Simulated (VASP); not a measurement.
# Hf2Ga (I4/mcm) in VASP: a series of runs

Runs on Hf2Ga. Level: r2SCAN. Tasks: single point.

All numbers are computed with VASP 6.6.1; they aren't measurements. Logs are shortened: lines on timing, memory, paths and dates and some standing lists are left out, and cuts for length are marked.

### Step 1. The cell of the first run

The structure is tetragonal, space group I4/mcm (No. 140). The conventional cell has a = 6.767 Å, b = 6.767 Å, c = 5.344 Å, α = 90.00°, β = 90.00°, γ = 90.00°. Hf (site symmetry m2m) has 4 Ga at 2.89 Å and 11 Hf at 2.96 to 3.62 Å within 3.8 Å. Ga (site symmetry 422) has 2 Ga at 2.67 Å and 8 Hf at 2.89 Å within 3.5 Å.

### Step 2. Single point, r2SCAN

POSCAR

```
Hf2Ga
1.0
   -3.3833886800      3.3833886800      2.6717651700
    3.3833886800     -3.3833886800      2.6717651700
    3.3833886800      3.3833886800     -2.6717651700
Hf Ga
4 2
Direct
    0.6545485673      0.1545485673      0.8090971346
    0.1545485673      0.3454514327      0.5000000000
    0.3454514327      0.8454514327      0.1909028654
    0.8454514327      0.6545485673      0.5000000000
    0.2500000000      0.2500000000      0.0000000000
    0.7500000000      0.7500000000      0.0000000000
```

INCAR.step1

```
SYSTEM = Hf2Ga
PREC     = Accurate       ! precision mode
ENCUT    = 520            ! plane-wave cutoff, eV
ISMEAR   = -1             ! smearing method
SIGMA    = 0.1            ! smearing width, eV
LREAL    = .False.        ! projectors in reciprocal space
LASPH    = .True.         ! aspherical terms in the spheres
NELM     = 100            ! most SCF steps
NBANDS   = 42             ! bands
GGA      = PE             ! functional
ALGO     = Normal         ! electronic algorithm
EDIFF    = 1E-4           ! SCF threshold, eV
LWAVE    = .True.         ! write WAVECAR
LCHARG   = .False.        ! write CHGCAR
```

INCAR.step2

```
SYSTEM = Hf2Ga
PREC     = Accurate       ! precision mode
ENCUT    = 520            ! plane-wave cutoff, eV
EDIFF    = 1E-7           ! SCF threshold, eV
ISMEAR   = -1             ! smearing method
SIGMA    = 0.1            ! smearing width, eV
LREAL    = .False.        ! projectors in reciprocal space
LASPH    = .True.         ! aspherical terms in the spheres
NELM     = 100            ! most SCF steps
ALGO     = Normal         ! electronic algorithm
ISIF     = 2              ! what is computed and relaxed
LWAVE    = .False.        ! write WAVECAR
LCHARG   = .False.        ! write CHGCAR
METAGGA  = R2SCAN         ! meta-GGA
LMIXTAU  = .True.       
NBANDS   = 42             ! bands
ISTART   = 1
```

KPOINTS

```
regular mesh
0
Gamma
  8 8 8
  0 0 0
```

Potentials or basis: VASP PAW PBE potentials, release 64 (Hf_pv, Ga_d).

Launch:

```console
cat potpaw_PBE.64/Hf_pv/POTCAR potpaw_PBE.64/Ga_d/POTCAR > POTCAR
cp INCAR.step1 INCAR
mpirun -np 1 vasp_std > vasp.out
cp INCAR.step2 INCAR
mpirun -np 1 vasp_std > vasp.out
```

OUTCAR:

```text
SYSTEM = Hf2Ga
   PREC = Accurate
   ENCUT = 520
   EDIFF = 1E-7
   ISMEAR = -1
   LREAL = .False.
   LASPH = .True.
   NELM = 100
   ISIF = 2
   METAGGA = R2SCAN
   ISTART = 1

 ion  position               nearest neighbor table
   1  0.655  0.155  0.809-   5 2.89   6 2.89   5 2.89   6 2.89   3 2.96   3 3.24   3 3.24   2 3.39
                             4 3.39   4 3.39   2 3.39   2 3.62   4 3.62   4 3.62   2 3.62
   2  0.155  0.345  0.500-   6 2.89   5 2.89   5 2.89   6 2.89   4 2.96   4 3.24   4 3.24   1 3.39
                             3 3.39   1 3.39   3 3.39   1 3.62   3 3.62   3 3.62   1 3.62
   3  0.345  0.845  0.191-   5 2.89   6 2.89   5 2.89   6 2.89   1 2.96   1 3.24   1 3.24   4 3.39
                             2 3.39   2 3.39   4 3.39   4 3.62   2 3.62   4 3.62   2 3.62
   4  0.845  0.655  0.500-   5 2.89   6 2.89   6 2.89   5 2.89   2 2.96   2 3.24   2 3.24   1 3.39
                             3 3.39   1 3.39   3 3.39   1 3.62   3 3.62   1 3.62   3 3.62
   5  0.250  0.250  0.000-   6 2.67   6 2.67   1 2.89   3 2.89   1 2.89   3 2.89   2 2.89   4 2.89
                             4 2.89   2 2.89
   6  0.750  0.750  0.000-   5 2.67   5 2.67   1 2.89   3 2.89   1 2.89   3 2.89   4 2.89   4 2.89
                             2 2.89   2 2.89

  LATTYP: Found a body centered tetragonal cell.
 ALAT       =     6.7667773600
 C/A-ratio  =     0.7896713688

  Lattice vectors:

 A1 = (  -3.3833886800,   3.3833886800,   2.6717651700)
 A2 = (   3.3833886800,  -3.3833886800,   2.6717651700)
 A3 = (   3.3833886800,   3.3833886800,  -2.6717651700)

Analysis of symmetry for initial positions (statically):
=====================================================================
 Subroutine PRICEL returns:
 Original cell was already a primitive cell.

 Routine SETGRP: Setting up the symmetry group for a
 body centered tetragonal supercell.

 Subroutine GETGRP returns: Found 16 space group operations
 (whereof  8 operations were pure point group operations)
 out of a pool of 16 trial point group operations.

The static configuration has the point symmetry C_4h.
 The point group associated with its full space group is D_4h.

Analysis of symmetry for dynamics (positions and initial velocities):
=====================================================================
 Subroutine PRICEL returns:
 Original cell was already a primitive cell.

 Routine SETGRP: Setting up the symmetry group for a
 body centered tetragonal supercell.

 Subroutine GETGRP returns: Found 16 space group operations
 (whereof  8 operations were pure point group operations)
 out of a pool of 16 trial point group operations.

The dynamic configuration has the point symmetry C_4h.
[... 113 lines left out ...]
   NFREE  =      0    steps in history (QN), initial steepest desc. (CG)
   ISIF   =      2    stress and relaxation
   ISYM   =      2    0-nonsym 1-usesym 2-fastsym
   POTIM  = 0.5000    time-step for ionic-motion
   TEBEG  =    0.0;   TEEND  =   0.0 temperature during run
   PSTRESS=    0.0 pullay stress
   NELECT =      66.0000    total number of electrons
   NUPDOWN=      -1.0000    fix difference up-down
   EMIN   =  10.00;   EMAX   =-10.00  energy-range for DOS
   EFERMI =   0.00;   METHOD = LEGACY
   ISMEAR =    -1;   SIGMA  =   0.10  broadening in eV -4-tet -1-fermi 0-gaus
   EFERMI_NEDOS =   21; number of points for ismear=-14 and -15
   IALGO  =     38    algorithm
   IMIX   =      4    mixing-type and parameters
     AMIX     =   0.40;   BMIX     =  1.00
     AMIX_MAG =   1.60;   BMIX_MAG =  1.00
  volume/ion in A,a.u.               =      20.39       137.60
  Fermi-wavevector in a.u.,A,eV,Ry     =   1.332709  2.518456 24.165502  1.776114
  Thomas-Fermi vector in A             =   2.461623
   LORBIT       =      0    0 simple, 1 ext, 2 COOP (PROOUT), +10 PAW based schemes
   METAGGA = R2SCAN    functional components
   LHFCALC =     F    Hartree Fock is set to
   AEXX    =    0.0000 exact exchange contribution
   IVDW    =     0    specifies the selected vdW correction
   LEPSILON=     F    determine dielectric tensor
   LRPA    =     F    only Hartree local field effects (RPA)
 non-spin polarized calculation
  energy-cutoff  :      520.00
  volume of cell :      122.34
 maximum number of plane-waves:      3342
 NGX is ok and might be reduce to    42
   NGX = 21   NGY = 21   NGZ = 21

 number of electron      65.9999997 magnetization

 Free energy of the ion-electron system (eV)
  ---------------------------------------------------
  ext. energy  EPLUGINS =         0.00000000
  ---------------------------------------------------
  free energy    TOTEN  =      -206.29748676 eV

  energy without entropy =     -206.12336090  energy(sigma->0) =     -206.21042383

 E-fermi :   4.6458     XC(G=0): -12.3824

 val. band max:        4.6447945211   @ k =  -0.2500  -0.2500   0.1250
 cond. band min:       4.6532534619   @ k =   0.5000   0.5000   0.3750
 fundamental gap:      0.0084589408
 Fermi energy:         4.6457663300

 k-point     1 :       0.0000    0.0000    0.0000
  band No.  band energies     occupation
      1     -27.0287      2.00000
      2     -27.0267      2.00000
      3     -26.8925      2.00000
      4     -26.8925      2.00000
      5     -26.8525      2.00000
      6     -26.8525      2.00000
[... 1069 lines left out ...]
     41       8.7690      0.00000
     42       8.7737      0.00000

 [... further k-points ...]

------------------------ aborting loop because EDIFF is reached ----------------------------------------

  FORCE on cell =-STRESS in cart. coord.  units (eV):
  Direction    XX          YY          ZZ          XY          YZ          ZX
  --------------------------------------------------------------------------------------
  -------------------------------------------------------------------------------------
  Total       -3.8908131     -3.8908131     -4.0985343      0.0000000      0.0000000      0.0000000
  in kB      -50.9552445    -50.9552445    -53.6756231      0.0000000      0.0000000      0.0000000
  external PRESSURE =     -51.8620373 kB  Pullay stress =       0.0000000 kB

 VOLUME and BASIS-vectors are now :
 -----------------------------------------------------------------------------
  energy-cutoff  :      520.00
  volume of cell :      122.34
      direct lattice vectors                 reciprocal lattice vectors
    -3.383388680  3.383388680  2.671765170     0.000000000  0.147780834  0.187142196
     3.383388680 -3.383388680  2.671765170     0.147780834  0.000000000  0.187142196
     3.383388680  3.383388680 -2.671765170     0.147780834  0.147780834  0.000000000

 POSITION                                       TOTAL-FORCE (eV/Angst)
 -----------------------------------------------------------------------------------
      1.04580      4.42918     -0.00000        -0.002583     -0.002583     -0.000000
      2.33759      1.04580      0.00000         0.002583     -0.002583     -0.000000
      2.33759     -1.04580      2.67177         0.002583      0.002583      0.000000
      1.04580      2.33759      2.67177        -0.002583      0.002583     -0.000000
      0.00000      0.00000      1.33588        -0.000000     -0.000000     -0.000000
      0.00000      0.00000      4.00765        -0.000000     -0.000000     -0.000000
 -----------------------------------------------------------------------------------
    total drift:                               -0.000000      0.000000      0.000000

  FREE ENERGIE OF THE ION-ELECTRON SYSTEM (eV)
  ---------------------------------------------------
  free  energy   TOTEN  =      -206.2974867581 eV

  energy  without entropy=     -206.1233609013  energy(sigma->0) =     -206.21042383
```

OUTCAR.step1:

```text
SYSTEM = Hf2Ga
   PREC = Accurate
   ENCUT = 520
   ISMEAR = -1
   LREAL = .False.
   LASPH = .True.
[... 1325 lines left out ...]
      1.04580      2.33759      2.67177        -0.020776      0.020776      0.000000
      0.00000      0.00000      1.33588         0.000000      0.000000      0.000000
      0.00000      0.00000      4.00765        -0.000000      0.000000      0.000000
 -----------------------------------------------------------------------------------
    total drift:                               -0.000000      0.000000      0.000000

  FREE ENERGIE OF THE ION-ELECTRON SYSTEM (eV)
  ---------------------------------------------------
  free  energy   TOTEN  =       -47.9647917228 eV

  energy  without entropy=      -47.7723051263  energy(sigma->0) =      -47.86854842
```

It took 44 min on 1 thread of Intel Xeon 8259CL, shared host; peak memory 0.45 GiB.

What came out:

```yaml
Free_energy: -206.2975 eV
Pressure: -5.2 GPa
Largest_force: 0.004 eV/Å
Band_gap_on_the_k_mesh: zero (bands 33 and 34 overlap by 1.22 eV)
```

Forces on the atoms (eV/Å):
```
Hf  -0.003 -0.003  0.000
Hf   0.003 -0.003  0.000
Hf   0.003  0.003  0.000
Hf  -0.003  0.003  0.000
Ga   0.000  0.000  0.000
Ga   0.000  0.000  0.000
```

Levels at points of the mesh, in eV from the Fermi level:
| k point | band 30 | band 31 | band 32 | band 33 | band 34 | band 35 | band 36 | band 37 |
| --- | --- | --- | --- | --- | --- | --- | --- | --- |
| (0.00, 0.00, 0.00) | -0.99 | -0.99 | -0.67 | -0.67 | -0.64 | 1.94 | 2.44 | 2.58 |
| (0.50, 0.00, 0.00) | -0.49 | -0.27 | -0.27 | 0.43 | 0.43 | 0.56 | 0.56 | 2.65 |
| (0.50, 0.50, 0.00) | -1.13 | -1.08 | -0.74 | -0.33 | -0.05 | 1.80 | 1.86 | 2.23 |
| (0.50, 0.50, 0.50) | -0.98 | -0.45 | -0.28 | 0.33 | 0.73 | 1.08 | 1.08 | 2.11 |

Caveat: the cell stands under tension; the PAW data sets were made with another functional, which shifts forces and pressure a little; spin-orbit coupling is left out, which moves the levels of the heavy elements.

### Step 3. Single point, r2SCAN

This run uses another cell than the first one, of 20.78 Å³/atom.

POSCAR

```
Hf2Ga
1.0
   -3.4049395100      3.4049395100      2.6887832400
    3.4049395100     -3.4049395100      2.6887832400
    3.4049395100      3.4049395100     -2.6887832400
Hf Ga
4 2
Direct
    0.6546371704      0.1546371704      0.8092743408
    0.1546371704      0.3453628296      0.5000000000
    0.3453628296      0.8453628296      0.1907256592
    0.8453628296      0.6546371704      0.5000000000
    0.2500000000      0.2500000000      0.0000000000
    0.7500000000      0.7500000000      0.0000000000
```

INCAR.step1

```
SYSTEM = Hf2Ga
  PREC = Accurate
  ENCUT = 520
  ISMEAR = -1
  SIGMA = 0.1
  LREAL = .False.
  LASPH = .True.
  NELM = 60
  NBANDS = 42
  GGA = PE
  ALGO = Normal
  EDIFF = 1E-4
  LWAVE = .True.
  LCHARG = .False.
```

INCAR.step2

```
SYSTEM = Hf2Ga
  PREC = Accurate
  ENCUT = 520
  EDIFF = 1E-6
  ISMEAR = -1
  SIGMA = 0.1
  LREAL = .False.
  LASPH = .True.
  NELM = 60
  ALGO = Normal
  ISIF = 2
  LWAVE = .False.
  LCHARG = .False.
  METAGGA = R2SCAN
  LMIXTAU = .True.
  NBANDS = 42
  ISTART = 1
```

KPOINTS

```
Automatic mesh
0
Gamma
  8 8 8
  0 0 0
```

Potentials or basis: VASP PAW PBE potentials, release 64 (Hf_pv, Ga_d).

Launch:

```console
cat potpaw_PBE.64/Hf_pv/POTCAR potpaw_PBE.64/Ga_d/POTCAR > POTCAR
cp INCAR.step1 INCAR
mpirun -np 1 vasp_std > vasp.out
cp INCAR.step2 INCAR
mpirun -np 1 vasp_std > vasp.out
```

OUTCAR:

```text
SYSTEM = Hf2Ga
   PREC = Accurate
   ENCUT = 520
   EDIFF = 1E-6
   ISMEAR = -1
   LREAL = .False.
   LASPH = .True.
   NELM = 60
   ISIF = 2
   METAGGA = R2SCAN
   ISTART = 1

 ion  position               nearest neighbor table
   1  0.655  0.155  0.809-   5 2.91   6 2.91   5 2.91   6 2.91   3 2.98   3 3.26   3 3.26   4 3.42
                             2 3.42   2 3.42   4 3.42   4 3.64   2 3.64   2 3.64   4 3.64
   2  0.155  0.345  0.500-   6 2.91   5 2.91   5 2.91   6 2.91   4 2.98   4 3.26   4 3.26   3 3.42
                             1 3.42   1 3.42   3 3.42   1 3.64   3 3.64   1 3.64   3 3.64
   3  0.345  0.845  0.191-   5 2.91   6 2.91   5 2.91   6 2.91   1 2.98   1 3.26   1 3.26   2 3.42
                             4 3.42   4 3.42   2 3.42   2 3.64   4 3.64   4 3.64   2 3.64
   4  0.845  0.655  0.500-   5 2.91   6 2.91   6 2.91   5 2.91   2 2.98   2 3.26   2 3.26   3 3.42
                             1 3.42   1 3.42   3 3.42   1 3.64   3 3.64   3 3.64   1 3.64
   5  0.250  0.250  0.000-   6 2.69   6 2.69   1 2.91   2 2.91   3 2.91   4 2.91   2 2.91   4 2.91
                             1 2.91   3 2.91
   6  0.750  0.750  0.000-   5 2.69   5 2.69   1 2.91   3 2.91   4 2.91   3 2.91   4 2.91   1 2.91
                             2 2.91   2 2.91

  LATTYP: Found a body centered tetragonal cell.
[... 201 lines left out ...]
  band No.  band energies     occupation
      1     -27.2123      2.00000
      2     -27.2103      2.00000
      3     -27.0898      2.00000
      4     -27.0898      2.00000
      5     -27.0505      2.00000
      6     -27.0505      2.00000
[... 1069 lines left out ...]
     41       8.5568      0.00000
     42       8.5568      0.00000

 [... further k-points ...]

------------------------ aborting loop because EDIFF is reached ----------------------------------------

  FORCE on cell =-STRESS in cart. coord.  units (eV):
  Direction    XX          YY          ZZ          XY          YZ          ZX
  --------------------------------------------------------------------------------------
  -------------------------------------------------------------------------------------
  Total       -5.4839405     -5.4839405     -5.7652419      0.0000000      0.0000000      0.0000000
  in kB      -70.4642335    -70.4642335    -74.0787304      0.0000000      0.0000000      0.0000000
  external PRESSURE =     -71.6690658 kB  Pullay stress =       0.0000000 kB

 VOLUME and BASIS-vectors are now :
 -----------------------------------------------------------------------------
  energy-cutoff  :      520.00
  volume of cell :      124.69
      direct lattice vectors                 reciprocal lattice vectors
    -3.404939510  3.404939510  2.688783240     0.000000000  0.146845487  0.185957720
     3.404939510 -3.404939510  2.688783240     0.146845487  0.000000000  0.185957720
     3.404939510  3.404939510 -2.688783240     0.146845487  0.146845487  0.000000000

 POSITION                                       TOTAL-FORCE (eV/Angst)
 -----------------------------------------------------------------------------------
      1.05306      4.45800     -0.00000        -0.003180     -0.003180      0.000000
      2.35188      1.05306      0.00000         0.003180     -0.003180     -0.000000
      2.35188     -1.05306      2.68878         0.003180      0.003180     -0.000000
      1.05306      2.35188      2.68878        -0.003180      0.003180     -0.000000
      0.00000      0.00000      1.34439         0.000000     -0.000000     -0.000000
      0.00000      0.00000      4.03317         0.000000     -0.000000     -0.000000
 -----------------------------------------------------------------------------------
    total drift:                               -0.000000      0.000000     -0.000000

  FREE ENERGIE OF THE ION-ELECTRON SYSTEM (eV)
  ---------------------------------------------------
  free  energy   TOTEN  =      -206.2064783158 eV

  energy  without entropy=     -206.0299791538  energy(sigma->0) =     -206.11822873
```

OSZICAR.step1:

```text
N       E                     dE             d eps       ncg     rms          rms(c)
DAV:   1     0.566591632125E+03    0.56659E+03   -0.32370E+04  5158   0.212E+03
DAV:   2     0.206035022412E+02   -0.54599E+03   -0.52693E+03  5348   0.571E+02
DAV:   3    -0.465400379081E+02   -0.67144E+02   -0.64297E+02  5864   0.151E+02
DAV:   4    -0.503335055566E+02   -0.37935E+01   -0.36373E+01  6832   0.331E+01
DAV:   5    -0.504634527176E+02   -0.12995E+00   -0.12936E+00  6412   0.537E+00    0.870E+01
DAV:   6    -0.483548410693E+02    0.21086E+01   -0.37518E+00  5670   0.734E+00    0.528E+01
DAV:   7    -0.479820591431E+02    0.37278E+00   -0.38288E+00  6656   0.959E+00    0.443E+00
DAV:   8    -0.479089968336E+02    0.73062E-01   -0.36204E-01  5888   0.315E+00    0.209E+00
DAV:   9    -0.479068483186E+02    0.21485E-02   -0.62712E-02  6840   0.109E+00    0.110E+00
DAV:  10    -0.479061131333E+02    0.73519E-03   -0.86417E-03  6112   0.345E-01    0.630E-01
DAV:  11    -0.479060119325E+02    0.10120E-03   -0.11628E-03  5784   0.161E-01    0.123E-01
DAV:  12    -0.479060105101E+02    0.14224E-05   -0.54757E-05  3964   0.419E-02
   1 F= -.47906011E+02 E0= -.47808146E+02  d E =-.195729E+00
```

Wall time 37 min (1 thread of Intel Xeon 8259CL, shared host); peak memory 0.46 GiB.

What came out:

```
Free energy            : -206.2065 eV
Pressure               : -7.2 GPa
Largest force          : 0.004 eV/Å
Band gap on the k mesh : zero (bands 33 and 34 overlap by 1.23 eV)
```

Forces in eV/Å, atoms in the order of the input:
```
Hf  -0.003 -0.003  0.000
Hf   0.003 -0.003  0.000
Hf   0.003  0.003  0.000
Hf  -0.003  0.003  0.000
Ga   0.000  0.000  0.000
Ga   0.000  0.000  0.000
```

Stress tensor (GPa, compression positive):
```
-7.05  0.00  0.00
 0.00 -7.05  0.00
 0.00  0.00 -7.41
```

Caveat: the cell stands under tension; the PAW data sets were made with another functional, which shifts forces and pressure a little; spin-orbit coupling is left out, which moves the levels of the heavy elements.

The gap in the log of VASP goes by the Fermi energy; the results here count the filled bands.